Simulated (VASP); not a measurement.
# MgTi2 (R32) in VASP: electric field gradients with BEEF-vdW

Aim: the electric field gradients of MgTi2 with BEEF-vdW.

Program: VASP 6.6.1. These are calculated values, not measurements. Logs are shortened: lines on timing, memory, paths and dates and some standing lists are left out, and cuts for length are marked.

## Step 1: The undisturbed crystal

The structure is trigonal, space group R32 (No. 155). Conventional cell: a = 5.133 Å, b = 5.133 Å, c = 14.652 Å, α = 90.00°, β = 90.00°, γ = 120.00°. Ti (site symmetry 2) has 8 Ti at 2.93 to 3.03 Å and 4 Mg at 2.99 Å as nearest neighbours. Ti (site symmetry 32) has 6 Mg at 2.96 Å and 6 Ti at 2.97 Å as nearest neighbours. Around Mg (site symmetry 3) lie 9 Ti at 2.96 to 2.99 Å and 3 Mg at 2.96 Å.

The cell comes from a database or a generator and needn't be the stable form of this composition.

## Step 2: Electric field gradients, BEEF-vdW (volume scaled by 0.8)

Input file INCAR:

```
SYSTEM = MgTi2
PREC     = Accurate       ! precision mode
ENCUT    = 520            ! plane-wave cutoff, eV
EDIFF    = 1E-8           ! SCF threshold, eV
ISMEAR   = 0              ! smearing method
SIGMA    = 0.1            ! smearing width, eV
LREAL    = .False.        ! projectors in reciprocal space
LASPH    = .True.         ! aspherical terms in the spheres
NELM     = 60             ! most SCF steps
ALGO     = Normal         ! electronic algorithm
ISIF     = 2              ! what is computed and relaxed
LWAVE    = .False.        ! write WAVECAR
LCHARG   = .False.        ! write CHGCAR
GGA      = BF             ! functional
LUSE_VDW = .True.       
ZAB_VDW  = -1.8867      
LEFG     = .True.
```

Input file KPOINTS:

```
Automatic mesh
0
Gamma
  6 6 6
  0 0 0
```

Input file POSCAR:

```
MgTi2
1.0
    2.3827416410      1.3756765278      4.5338419531
   -2.3827416410      1.3756765278      4.5338419531
    0.0000000000     -2.7513530557      4.5338419531
Ti Mg
4 2
Direct
    0.0000000000      0.6593644400      0.3406355600
    0.5000000000      0.5000000000      0.5000000000
    0.6593644400      0.3406355600      0.0000000000
    0.3406355600      0.0000000000      0.6593644400
    0.8347683100      0.8347683100      0.8347683100
    0.1652316900      0.1652316900      0.1652316900
```

Potentials or basis: VASP PAW PBE potentials, release 54 (Ti_sv, Mg).

The run is started by

```bash
$ cat potpaw_PBE.54/Ti_sv/POTCAR potpaw_PBE.54/Mg/POTCAR > POTCAR
$ mpirun -np 1 vasp_std > vasp.out
```

OUTCAR:

```text
SYSTEM = MgTi2
   PREC = Accurate
   ENCUT = 520
   EDIFF = 1E-8
   ISMEAR = 0
   LREAL = .False.
   LASPH = .True.
   NELM = 60
   ISIF = 2
   GGA = BF

 ion  position               nearest neighbor table
   1  0.000  0.659  0.341-   3 2.72   3 2.72   4 2.72   4 2.72   2 2.76   2 2.76   6 2.77   5 2.77
                             6 2.77   5 2.77   4 2.81   3 2.81
   2  0.500  0.500  0.500-   6 2.75   5 2.75   6 2.75   6 2.75   5 2.75   5 2.75   1 2.76   4 2.76
                             1 2.76   4 2.76   3 2.76   3 2.76
   3  0.659  0.341  0.000-   4 2.72   1 2.72   4 2.72   1 2.72   2 2.76   2 2.76   5 2.77   6 2.77
                             5 2.77   6 2.77   4 2.81   1 2.81
   4  0.341  0.000  0.659-   3 2.72   3 2.72   1 2.72   1 2.72   2 2.76   2 2.76   5 2.77   6 2.77
                             5 2.77   6 2.77   1 2.81   3 2.81
   5  0.835  0.835  0.835-   2 2.75   2 2.75   2 2.75   6 2.75   6 2.75   6 2.75   4 2.77   3 2.77
                             1 2.77   3 2.77   4 2.77   1 2.77
   6  0.165  0.165  0.165-   2 2.75   2 2.75   2 2.75   5 2.75   5 2.75   5 2.75   1 2.77   3 2.77
                             4 2.77   3 2.77   1 2.77   4 2.77

  LATTYP: Found a trigonal (rhomboedric) cell.
 ALAT       =     5.3033636961
 COS(alpha) =     0.5962792399

  Lattice vectors:

 A1 = (   2.3827416410,   1.3756765278,   4.5338419531)
 A2 = (  -2.3827416410,   1.3756765278,   4.5338419531)
 A3 = (   0.0000000000,  -2.7513530557,   4.5338419531)

Analysis of symmetry for initial positions (statically):
=====================================================================
 Subroutine PRICEL returns:
 Original cell was already a primitive cell.

 Routine SETGRP: Setting up the symmetry group for a
 trigonal (rhombohedral) supercell.

 Subroutine GETGRP returns: Found  6 space group operations
 (whereof  6 operations were pure point group operations)
 out of a pool of 12 trial point group operations.

The static configuration has the point symmetry D_3 .

Analysis of symmetry for dynamics (positions and initial velocities):
=====================================================================
 Subroutine PRICEL returns:
 Original cell was already a primitive cell.

 Routine SETGRP: Setting up the symmetry group for a
 trigonal (rhombohedral) supercell.

 Subroutine GETGRP returns: Found  6 space group operations
 (whereof  6 operations were pure point group operations)
 out of a pool of 12 trial point group operations.

The dynamic configuration has the point symmetry D_3 .

 Subroutine INISYM returns: Found  6 space group operations
 (whereof  6 operations are pure point group operations),
 and found     1 'primitive' translations

----------------------------------------------------------------------------------------

                                     Primitive cell

  volume of cell :      89.1684

  direct lattice vectors                    reciprocal lattice vectors
     2.382741641  1.375676528  4.533841953     0.209842306  0.121152512  0.073521163
    -2.382741641  1.375676528  4.533841953    -0.209842306  0.121152512  0.073521163
     0.000000000 -2.751353056  4.533841953     0.000000000 -0.242305023  0.073521163

  length of vectors
     5.303363696  5.303363696  5.303363696     0.253213518  0.253213518  0.253213518

  position of ions in fractional coordinates (direct lattice)
     1.000000000  0.659364440  0.340635560
     0.500000000  0.500000000  0.500000000
     0.659364440  0.340635560  0.000000000
     0.340635560  0.000000000  0.659364440
     0.834768310  0.834768310  0.834768310
     0.165231690  0.165231690  0.165231690

  ion indices of the primitive-cell ions
   primitive index   ion index
                 1           1
                 2           2
                 3           3
                 4           4
                 5           5
                 6           6

----------------------------------------------------------------------------------------

 KPOINTS: Automatic mesh

[... 69 lines left out ...]
   EDIFFG = 0.1E-06   stopping-criterion for IOM
   NSW    =      0    number of steps for IOM
   IBRION =     -1    ionic relax: 0-MD 1-quasi-New 2-CG
   NFREE  =      0    steps in history (QN), initial steepest desc. (CG)
   ISIF   =      2    stress and relaxation
   ISYM   =      2    0-nonsym 1-usesym 2-fastsym
   POTIM  = 0.5000    time-step for ionic-motion
   TEBEG  =    0.0;   TEEND  =   0.0 temperature during run
   PSTRESS=    0.0 pullay stress
   NELECT =      52.0000    total number of electrons
   NUPDOWN=      -1.0000    fix difference up-down
   EMIN   =  10.00;   EMAX   =-10.00  energy-range for DOS
   EFERMI =   0.00;   METHOD = LEGACY
   ISMEAR =     0;   SIGMA  =   0.10  broadening in eV -4-tet -1-fermi 0-gaus
   EFERMI_NEDOS =   21; number of points for ismear=-14 and -15
   IALGO  =     38    algorithm
   IMIX   =      4    mixing-type and parameters
     AMIX     =   0.40;   BMIX     =  1.00
     AMIX_MAG =   1.60;   BMIX_MAG =  1.00
  volume/ion in A,a.u.               =      14.86       100.29
  Fermi-wavevector in a.u.,A,eV,Ry     =   1.367747  2.584666 25.452837  1.870731
  Thomas-Fermi vector in A             =   2.493772
   LORBIT       =      0    0 simple, 1 ext, 2 COOP (PROOUT), +10 PAW based schemes
   GGA     = BF    functional components
   LHFCALC =     F    Hartree Fock is set to
   AEXX    =    0.0000 exact exchange contribution
   IVDW_NL    =     1    kernel type
   BPARAM     = 6.3000
   IVDW    =     0    specifies the selected vdW correction
   LEPSILON=     F    determine dielectric tensor
   LRPA    =     F    only Hartree local field effects (RPA)
 non-spin polarized calculation
 Gauss-broadening in eV      SIGMA  =   0.10
  energy-cutoff  :      520.00
  volume of cell :       89.17
 maximum number of plane-waves:      2428
   NGX = 19   NGY = 19   NGZ = 19

 number of electron      52.0000005 magnetization

 Free energy of the ion-electron system (eV)
  ---------------------------------------------------
  ext. energy  EPLUGINS =         0.00000000
  ---------------------------------------------------
  free energy    TOTEN  =       -17.28049935 eV

  energy without entropy =      -17.25138468  energy(sigma->0) =      -17.26594202

 E-fermi :   7.9637     XC(G=0): -11.6717

 val. band max:        7.9561270534   @ k =   0.1667   0.0000   0.0000
 cond. band min:       7.9651261374   @ k =   0.3333   0.0000   0.0000
 fundamental gap:      0.0089990840
 Fermi energy:         7.9637021674

 k-point     1 :       0.0000    0.0000    0.0000
  band No.  band energies     occupation
      1     -48.8165      2.00000
      2     -48.6885      2.00000
      3     -48.5841      2.00000
      4     -48.5841      2.00000
      5     -25.2830      2.00000
      6     -25.0403      2.00000
[... 805 lines left out ...]
     30       8.9621      0.00000
     31       9.5267      0.00000

 [... further k-points ...]

------------------------ aborting loop because EDIFF is reached ----------------------------------------

  FORCE on cell =-STRESS in cart. coord.  units (eV):
  Direction    XX          YY          ZZ          XY          YZ          ZX
  --------------------------------------------------------------------------------------
  -------------------------------------------------------------------------------------
  Total       14.5703125     14.5703125     14.9545104     -0.0000000     -0.0000000      0.0000000
  in kB      261.7993354    261.7993354    268.7026030     -0.0000000     -0.0000000      0.0000000
  external PRESSURE =     264.1004246 kB  Pullay stress =       0.0000000 kB

 VOLUME and BASIS-vectors are now :
 -----------------------------------------------------------------------------
  energy-cutoff  :      520.00
  volume of cell :       89.17
      direct lattice vectors                 reciprocal lattice vectors
     2.382741641  1.375676528  4.533841953     0.209842306  0.121152512  0.073521163
    -2.382741641  1.375676528  4.533841953    -0.209842306  0.121152512  0.073521163
     0.000000000 -2.751353056  4.533841953     0.000000000 -0.242305023  0.073521163

 POSITION                                       TOTAL-FORCE (eV/Angst)
 -----------------------------------------------------------------------------------
     -1.57110     -0.03014      4.53384        -0.062640      0.108496      0.000000
      0.00000     -0.00000      6.80076        -0.000000     -0.000000      0.000000
      0.75945      1.37568      4.53384         0.125280      0.000000     -0.000000
      0.81165     -1.34554      4.53384        -0.062640     -0.108496      0.000000
      0.00000     -0.00000     11.35412        -0.000000     -0.000000      0.083515
      0.00000     -0.00000      2.24740        -0.000000      0.000000     -0.083515
 -----------------------------------------------------------------------------------
    total drift:                               -0.000000      0.000000     -0.000000

  FREE ENERGIE OF THE ION-ELECTRON SYSTEM (eV)
  ---------------------------------------------------
  free  energy   TOTEN  =       -17.2804993519 eV

  energy  without entropy=      -17.2513846784  energy(sigma->0) =      -17.26594202

Total vdW correction in eV:      8.5184917

 Electric field gradients (V/A^2)
---------------------------------------------------------------------
 ion       V_xx      V_yy      V_zz      V_xy      V_xz      V_yz
---------------------------------------------------------------------
   1      -3.679    -2.586     6.265    -0.946     1.306     0.754
   2      10.821    10.821   -21.643     0.000    -0.000     0.000
   3      -2.040    -4.225     6.265    -0.000     0.000    -1.508
   4      -3.679    -2.586     6.265     0.946    -1.306     0.754
   5       4.307     4.307    -8.613     0.000     0.000     0.000
   6       4.307     4.307    -8.613    -0.000    -0.000     0.000
---------------------------------------------------------------------

 Electric field gradients after diagonalization (V/A^2)
 (convention: |V_zz| > |V_xx| > |V_yy|)
----------------------------------------------------------------------
 ion       V_xx      V_yy      V_zz     asymmetry (V_yy - V_xx)/ V_zz
----------------------------------------------------------------------
   1      -4.437    -2.040     6.477       0.370
   2      10.821    10.821   -21.643       0.000
   3      -4.437    -2.040     6.477       0.370
   4      -4.437    -2.040     6.477       0.370
   5       4.307     4.307    -8.613       0.000
   6       4.307     4.307    -8.613       0.000
----------------------------------------------------------------------

           NMR quadrupolar parameters

 Cq : quadrupolar parameter    Cq=e*Q*V_zz/h
 eta: asymmetry parameters     (V_yy - V_xx)/ V_zz
 Q  : nuclear electric quadrupole moment in mb (millibarn)
----------------------------------------------------------------------
 ion       Cq(MHz)       eta       Q (mb)
----------------------------------------------------------------------
   1       0.016       0.370       1.000
   2      -0.052       0.000       1.000
   3       0.016       0.370       1.000
   4       0.016       0.370       1.000
   5      -0.021       0.000       1.000
   6      -0.021       0.000       1.000
----------------------------------------------------------------------
```

Wall time 3 min (1 thread of Intel Xeon 6975P-C (Granite Rapids), shared host); peak memory 0.61 GiB.

What came out:

```
Free energy            : -17.2805 eV
Pressure               : 26.4 GPa
Largest force          : 0.125 eV/Å
Band gap on the k mesh : none (metal or under the smearing width)
```

Forces on the atoms (eV/Å):
```
Ti  -0.063  0.108  0.000
Ti   0.000  0.000  0.000
Ti   0.125  0.000  0.000
Ti  -0.063 -0.108  0.000
Mg   0.000  0.000  0.084
Mg   0.000  0.000 -0.084
```

Stress tensor (GPa, compression positive):
```
26.18  0.00  0.00
 0.00 26.18  0.00
 0.00  0.00 26.87
```

Electric field gradients, principal values (V/Å²):
| atom | Vxx | Vyy | Vzz |
| --- | --- | --- | --- |
| 1 Ti | -2.040 | -4.437 | 6.477 |
| 2 Ti | 10.821 | 10.821 | -21.643 |
| 3 Ti | -2.040 | -4.437 | 6.477 |
| 4 Ti | -2.040 | -4.437 | 6.477 |
| 5 Mg | 4.307 | 4.307 | -8.613 |
| 6 Mg | 4.307 | 4.307 | -8.613 |

Caveat: the PAW data sets were made with another functional, which shifts forces and pressure a little.
